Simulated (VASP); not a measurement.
# BaAlSi (P-6m2) in VASP: further runs, part 2 of 2

VASP 6.6.1. Earlier steps stand in the parts before.

## 3. Single point, PBEsol

Input file INCAR:

```
PREC     = Accurate       # precision mode
ENCUT    = 520            # plane-wave cutoff, eV
EDIFF    = 1E-6           # SCF threshold, eV
ISMEAR   = 0              # smearing method
SIGMA    = 0.1            # smearing width, eV
LREAL    = False          # projectors in reciprocal space
LASPH    = True           # aspherical terms in the spheres
NELM     = 60             # most SCF steps
ALGO     = Normal         # electronic algorithm
ISIF     = 2              # what is computed and relaxed
LWAVE    = False          # write WAVECAR
LCHARG   = False          # write CHGCAR
GGA      = PS             # functional
NBANDS   = 16             # bands
```

Input file KPOINTS:

```
regular mesh
0
Gamma
  9 9 7
```

Input file POSCAR:

```
BaAlSi
1.0
    4.3219687000      0.0000000000      0.0000000000
   -2.1609893667      3.7429350000      0.0000000000
    0.0000000000      0.0000000000      5.1911844240
Ba Al Si
1 1 1
Direct
    0.0000000000      0.0000000000      0.0000000000
    0.6666666667      0.3333333333      0.5000000000
    0.3333333333      0.6666666667      0.5000000000
```

Potentials or basis: VASP PAW PBE potentials, release 64 (Ba_sv, Al, Si).

Run with:

```console
cat potpaw_PBE.64/Ba_sv/POTCAR potpaw_PBE.64/Al/POTCAR potpaw_PBE.64/Si/POTCAR > POTCAR
mpirun -np 1 vasp_std > vasp.out
```

OUTCAR:

```text
PREC = Accurate
   ENCUT = 520
   EDIFF = 1E-6
   ISMEAR = 0
   LREAL = False
   LASPH = True
   NELM = 60
   ISIF = 2
   GGA = PS

 ion  position               nearest neighbor table
   1  0.000  0.000  0.000-   2 3.60   2 3.60   3 3.60   3 3.60   2 3.60   2 3.60   3 3.60   3 3.60
                             2 3.60   3 3.60   2 3.60   3 3.60
   2  0.667  0.333  0.500-   3 2.50   3 2.50   3 2.50   1 3.60   1 3.60   1 3.60   1 3.60   1 3.60
                             1 3.60
   3  0.333  0.667  0.500-   2 2.50   2 2.50   2 2.50   1 3.60   1 3.60   1 3.60   1 3.60   1 3.60
                             1 3.60

  LATTYP: Found a hexagonal cell.
 ALAT       =     4.3219687000
 C/A-ratio  =     1.2011156916

  Lattice vectors:

 A1 = (   4.3219687000,   0.0000000000,   0.0000000000)
 A2 = (  -2.1609893667,   3.7429350000,   0.0000000000)
 A3 = (   0.0000000000,   0.0000000000,   5.1911844240)

Analysis of symmetry for initial positions (statically):
=====================================================================
 Subroutine PRICEL returns:
 Original cell was already a primitive cell.

 Routine SETGRP: Setting up the symmetry group for a
 hexagonal supercell.

 Subroutine GETGRP returns: Found 12 space group operations
 (whereof 12 operations were pure point group operations)
 out of a pool of 24 trial point group operations.

The static configuration has the point symmetry D_3h.

Analysis of symmetry for dynamics (positions and initial velocities):
=====================================================================
 Subroutine PRICEL returns:
 Original cell was already a primitive cell.

 Routine SETGRP: Setting up the symmetry group for a
 hexagonal supercell.

 Subroutine GETGRP returns: Found 12 space group operations
 (whereof 12 operations were pure point group operations)
 out of a pool of 24 trial point group operations.

The dynamic configuration has the point symmetry D_3h.

 Subroutine INISYM returns: Found 12 space group operations
 (whereof 12 operations are pure point group operations),
 and found     1 'primitive' translations

----------------------------------------------------------------------------------------

                                     Primitive cell

  volume of cell :      83.9770

  direct lattice vectors                    reciprocal lattice vectors
     4.321968700  0.000000000  0.000000000     0.231376039  0.133585318  0.000000000
    -2.160989367  3.742935000  0.000000000     0.000000000  0.267170015  0.000000000
     0.000000000  0.000000000  5.191184424     0.000000000  0.000000000  0.192634266

  length of vectors
     4.321968700  4.321971478  5.191184424     0.267170187  0.267170015  0.192634266

  position of ions in fractional coordinates (direct lattice)
     0.000000000  0.000000000  0.000000000
     0.666666667  0.333333333  0.500000000
     0.333333333  0.666666667  0.500000000

  ion indices of the primitive-cell ions
   primitive index   ion index
                 1           1
                 2           2
                 3           3

----------------------------------------------------------------------------------------

 KPOINTS: regular mesh

Automatic generation of k-mesh.
 Grid dimensions read from file:
 generate k-points for:    9    9    7

 Generating k-lattice:

  Cartesian coordinates                     Fractional coordinates (reciprocal lattice)
     0.025708449  0.014842813  0.000000000     0.111111111  0.000000000  0.000000000
     0.000000000  0.029685557  0.000000000     0.000000000  0.111111111  0.000000000
     0.000000000  0.000000000  0.027519181     0.000000000  0.000000000  0.142857143

  Length of vectors
     0.029685576  0.029685557  0.027519181

  Shift w.r.t. Gamma in fractional coordinates (k-lattice)
     0.000000000  0.000000000  0.000000000

 Subroutine IBZKPT returns following result:
 ===========================================

 Found     48 irreducible k-points:

 Following reciprocal coordinates:
            Coordinates               Weight
  0.000000  0.000000  0.000000      1.000000
  0.111111 -0.000000  0.000000      6.000000
  0.222222 -0.000000  0.000000      6.000000
  0.333333  0.000000  0.000000      6.000000
  0.444444 -0.000000  0.000000      6.000000
  0.111111  0.111111  0.000000      6.000000
[... 16 lines left out ...]
  0.333333  0.222222  0.142857     24.000000
  0.333333  0.333333  0.142857      4.000000
 [... further k-points ...]
   k-points           NKPTS =     48   k-points in BZ     NKDIM =     48   number of bands    NBANDS=     16
   number of dos      NEDOS =    301   number of ions     NIONS =      3
   total plane-waves  NPLWV =  40960
   dimension x,y,z NGX =    32 NGY =   32 NGZ =   40
   dimension x,y,z NGXF=    64 NGYF=   64 NGZF=   80
   ions per type =               1   1   1
   NGX,Y,Z   is equivalent  to a cutoff of  12.31, 12.31, 12.81 a.u.
   NGXF,Y,Z  is equivalent  to a cutoff of  24.62, 24.62, 25.62 a.u.
 SYSTEM =  unknown system
   PREC   = accura    normal or accurate (medium, high low for compatibility)
   ISTART =      0    job   : 0-new  1-cont  2-samecut
   ICHARG =      2    charge: 1-file 2-atom 10-const
   ISPIN  =      1    spin polarized calculation?
   LNONCOLLINEAR =      F non collinear calculations
   LSORBIT =      F    spin-orbit coupling
   LASPH  =      T    aspherical Exc in radial PAW
   ENCUT  =  520.0 eV  38.22 Ry    6.18 a.u.   8.04  8.04  9.65*2*pi/ulx,y,z
   NELM   =     60;   NELMIN=  2; NELMDL= -5     # of ELM steps
   EDIFF  = 0.1E-05   stopping-criterion for ELM
   LREAL  =      F    real-space projection
   EDIFFG = 0.1E-04   stopping-criterion for IOM
   NSW    =      0    number of steps for IOM
   IBRION =     -1    ionic relax: 0-MD 1-quasi-New 2-CG
   NFREE  =      0    steps in history (QN), initial steepest desc. (CG)
   ISIF   =      2    stress and relaxation
   ISYM   =      2    0-nonsym 1-usesym 2-fastsym
   POTIM  = 0.5000    time-step for ionic-motion
   TEBEG  =    0.0;   TEEND  =   0.0 temperature during run
   PSTRESS=    0.0 pullay stress
   NELECT =      17.0000    total number of electrons
   NUPDOWN=      -1.0000    fix difference up-down
   EMIN   =  10.00;   EMAX   =-10.00  energy-range for DOS
   EFERMI =   0.00;   METHOD = LEGACY
   ISMEAR =     0;   SIGMA  =   0.10  broadening in eV -4-tet -1-fermi 0-gaus
   EFERMI_NEDOS =   21; number of points for ismear=-14 and -15
   IALGO  =     38    algorithm
   IMIX   =      4    mixing-type and parameters
     AMIX     =   0.40;   BMIX     =  1.00
     AMIX_MAG =   1.60;   BMIX_MAG =  1.00
  volume/ion in A,a.u.               =      27.99       188.90
  Fermi-wavevector in a.u.,A,eV,Ry     =   0.961253  1.816505 12.571882  0.924007
  Thomas-Fermi vector in A             =   2.090609
   LORBIT       =      0    0 simple, 1 ext, 2 COOP (PROOUT), +10 PAW based schemes
   GGA     = PS    functional components
   LHFCALC =     F    Hartree Fock is set to
   AEXX    =    0.0000 exact exchange contribution
   IVDW    =     0    specifies the selected vdW correction
   LEPSILON=     F    determine dielectric tensor
   LRPA    =     F    only Hartree local field effects (RPA)
 non-spin polarized calculation
 Gauss-broadening in eV      SIGMA  =   0.10
  energy-cutoff  :      520.00
  volume of cell :       83.98
 maximum number of plane-waves:      2275
   NGX = 17   NGY = 17   NGZ = 19

 number of electron      17.0000001 magnetization

 Free energy of the ion-electron system (eV)
  ---------------------------------------------------
  ext. energy  EPLUGINS =         0.00000000
  ---------------------------------------------------
  free energy    TOTEN  =       -13.17287525 eV

  energy without entropy =      -13.16628853  energy(sigma->0) =      -13.16958189

 E-fermi :   4.0780     XC(G=0):  -9.1493

 val. band max:        4.0092935547   @ k =   0.3333   0.0000   0.4286
 cond. band min:       4.0934252355   @ k =   0.2222   0.2222   0.2857
 fundamental gap:      0.0841316808
 Fermi energy:         4.0780179189

 k-point     1 :       0.0000    0.0000    0.0000
  band No.  band energies     occupation
      1     -23.6786      2.00000
      2      -9.0142      2.00000
      3      -8.6734      2.00000
      4      -8.6734      2.00000
      5      -5.1071      2.00000
      6       2.7006      2.00000
[... 433 lines left out ...]
      3      -9.0800      2.00000
      4      -8.8976      2.00000
      5      -3.1212      2.00000
      6      -1.2223      2.00000
[... 8 lines left out ...]
     15       9.6210      0.00000
     16      10.8576      0.00000

 [... further k-points ...]

------------------------ aborting loop because EDIFF is reached ----------------------------------------

  FORCE on cell =-STRESS in cart. coord.  units (eV):
  Direction    XX          YY          ZZ          XY          YZ          ZX
  --------------------------------------------------------------------------------------
  -------------------------------------------------------------------------------------
  Total       -0.7786810     -0.7786811     -0.9344095      0.0000010      0.0000000      0.0000000
  in kB      -14.8562697    -14.8562722    -17.8273783      0.0000199      0.0000000      0.0000000
  external PRESSURE =     -15.8466400 kB  Pullay stress =       0.0000000 kB

 VOLUME and BASIS-vectors are now :
 -----------------------------------------------------------------------------
  energy-cutoff  :      520.00
  volume of cell :       83.98
      direct lattice vectors                 reciprocal lattice vectors
     4.321968700  0.000000000  0.000000000     0.231376039  0.133585318  0.000000000
    -2.160989367  3.742935000  0.000000000     0.000000000  0.267170015  0.000000000
     0.000000000  0.000000000  5.191184424     0.000000000  0.000000000  0.192634266

 POSITION                                       TOTAL-FORCE (eV/Angst)
 -----------------------------------------------------------------------------------
      0.00000      0.00000      0.00000        -0.000000      0.000000      0.000000
      2.16098      1.24764      2.59559        -0.000000      0.000000      0.000000
     -0.00000      2.49529      2.59559         0.000000      0.000000      0.000000
 -----------------------------------------------------------------------------------
    total drift:                                0.000003      0.000000      0.000000

  FREE ENERGIE OF THE ION-ELECTRON SYSTEM (eV)
  ---------------------------------------------------
  free  energy   TOTEN  =       -13.1728752456 eV

  energy  without entropy=      -13.1662885282  energy(sigma->0) =      -13.16958189
```

Run time: 21 s. Hardware: 1 thread of Intel Xeon Platinum 8559C (Emerald Rapids), shared host; peak memory 0.23 GiB.

Results:

| Item | Value |
| --- | --- |
| Free energy | -13.1729 eV |
| Pressure | -1.6 GPa |
| Band gap on the k mesh | zero (an odd number of electrons rules out a gap without spin polarisation) |

Caveat: the PAW data sets were made with another functional, which shifts forces and pressure a little; spin-orbit coupling is left out, which moves the levels of the heavy elements.

## 4. Single point, PBEsol

Input file INCAR:

```
SYSTEM = BaAlSi
PREC     = Accurate       ! precision mode
ENCUT    = 520            ! plane-wave cutoff, eV
EDIFF    = 1E-6           ! SCF threshold, eV
ISMEAR   = 0              ! smearing method
SIGMA    = 0.1            ! smearing width, eV
LREAL    = .FALSE.        ! projectors in reciprocal space
LASPH    = .TRUE.         ! aspherical terms in the spheres
NELM     = 100            ! most SCF steps
ALGO     = Normal         ! electronic algorithm
ISIF     = 2              ! what is computed and relaxed
LWAVE    = .FALSE.        ! write WAVECAR
LCHARG   = .FALSE.        ! write CHGCAR
GGA      = PS             ! functional
NBANDS   = 16             ! bands
```

Input file KPOINTS:

```
Automatic mesh
0
G
  9 9 7
  0 0 0
```

Input file POSCAR:

```
BaAlSi
1.0
    4.3363274000      0.0000000000      0.0000000000
   -2.1681687333      3.7553700000      0.0000000000
    0.0000000000      0.0000000000      5.1568626376
Ba Al Si
1 1 1
Direct
    0.0000000000      0.0000000000      0.0000000000
    0.6666666667      0.3333333333      0.5000000000
    0.3333333333      0.6666666667      0.5000000000
```

Run with:

```console
cat potpaw_PBE.64/Ba_sv/POTCAR potpaw_PBE.64/Al/POTCAR potpaw_PBE.64/Si/POTCAR > POTCAR
mpirun -np 1 vasp_std > vasp.out
```

Run time: 20 s. Hardware: 1 thread of Intel Xeon Platinum 8559C (Emerald Rapids), shared host; peak memory 0.23 GiB.

Results (log left out):

```
Free energy            : -13.1727 eV
Pressure               : -1.7 GPa
Band gap on the k mesh : zero (an odd number of electrons rules out a gap without spin polarisation)
```

Stress tensor (GPa, compression positive):
```
-1.83  0.00  0.00
 0.00 -1.83  0.00
 0.00  0.00 -1.43
```

Levels at points of the mesh, in eV from the Fermi level:
```tsv
k point	band 4	band 5	band 6	band 7	band 8	band 9	band 10	band 11	band 12	band 13
(0.00, 0.00, 0.00)	-12.73	-9.17	-1.33	-1.13	-1.13	-0.40	0.69	2.63	2.63	3.89
```

Caveat: the PAW data sets were made with another functional, which shifts forces and pressure a little; spin-orbit coupling is left out, which moves the levels of the heavy elements.

## 5. Single point, PBEsol

Input file INCAR:

```
PREC = Accurate ; ENCUT = 520
EDIFF = 1E-6 ; ISMEAR = 0
SIGMA = 0.1 ; LREAL = F
LASPH = T ; NELM = 60
ALGO = Normal ; ISIF = 2
LWAVE = F ; LCHARG = F
GGA = PS ; NBANDS = 16
```

Input file KPOINTS:

```
regular mesh
0
Gamma
  9 9 7
```

Input file POSCAR:

```
BaAlSi
1.0
    4.3506861000      0.0000000000      0.0000000000
   -2.1753481000      3.7678050000      0.0000000000
    0.0000000000      0.0000000000      5.1228801098
Ba Al Si
1 1 1
Direct
    0.0000000000      0.0000000000      0.0000000000
    0.6666666667      0.3333333333      0.5000000000
    0.3333333333      0.6666666667      0.5000000000
```

Run with:

```console
cat potpaw_PBE.64/Ba_sv/POTCAR potpaw_PBE.64/Al/POTCAR potpaw_PBE.64/Si/POTCAR > POTCAR
mpirun -np 1 vasp_std > vasp.out
```

Run time: 20 s. Hardware: 1 thread of Intel Xeon Platinum 8559C (Emerald Rapids), shared host; peak memory 0.23 GiB.

It converged, with:

* Free energy: -13.1702 eV
* Pressure: -1.8 GPa
* Band gap on the k mesh: zero (an odd number of electrons rules out a gap without spin polarisation)

Stress tensor (GPa, compression positive):
```
-2.16  0.00  0.00
 0.00 -2.16  0.00
 0.00  0.00 -1.09
```

Levels at points of the mesh, in eV from the Fermi level:
```csv
k point,band 4,band 5,band 6,band 7,band 8,band 9,band 10,band 11,band 12,band 13
"(0.00, 0.00, 0.00)",-12.72,-9.15,-1.29,-1.16,-1.16,-0.37,0.61,2.61,2.61,3.93
```

Caveat: the PAW data sets were made with another functional, which shifts forces and pressure a little; spin-orbit coupling is left out, which moves the levels of the heavy elements.

## 6. The runs side by side

```tsv
cell	gap on the mesh (eV)	pressure (GPa)
a = 4.308, b = 4.308, c = 5.226 Å, angles 90.0, 90.0, 120.0°, 3 atoms	none	-1.5
a = 4.322, b = 4.322, c = 5.191 Å, angles 90.0, 90.0, 120.0°, 3 atoms	none	-1.6
a = 4.336, b = 4.336, c = 5.157 Å, angles 90.0, 90.0, 120.0°, 3 atoms	none	-1.7
a = 4.351, b = 4.351, c = 5.123 Å, angles 90.0, 90.0, 120.0°, 3 atoms	none	-1.8
```

Alike in all rows: task single point; level PBEsol; potentials or basis VASP PAW PBE potentials, release 64 (Ba_sv, Al, Si); no spin polarisation; k mesh 9 × 9 × 7; cutoff (eV) 520; smearing gaussian 0.1 eV.

Caveats: the PAW data sets were made with another functional, which shifts forces and pressure a little; spin-orbit coupling is left out, which moves the levels of the heavy elements.

Total energies depend on the potentials used, so only differences within one code and one set of settings carry meaning.
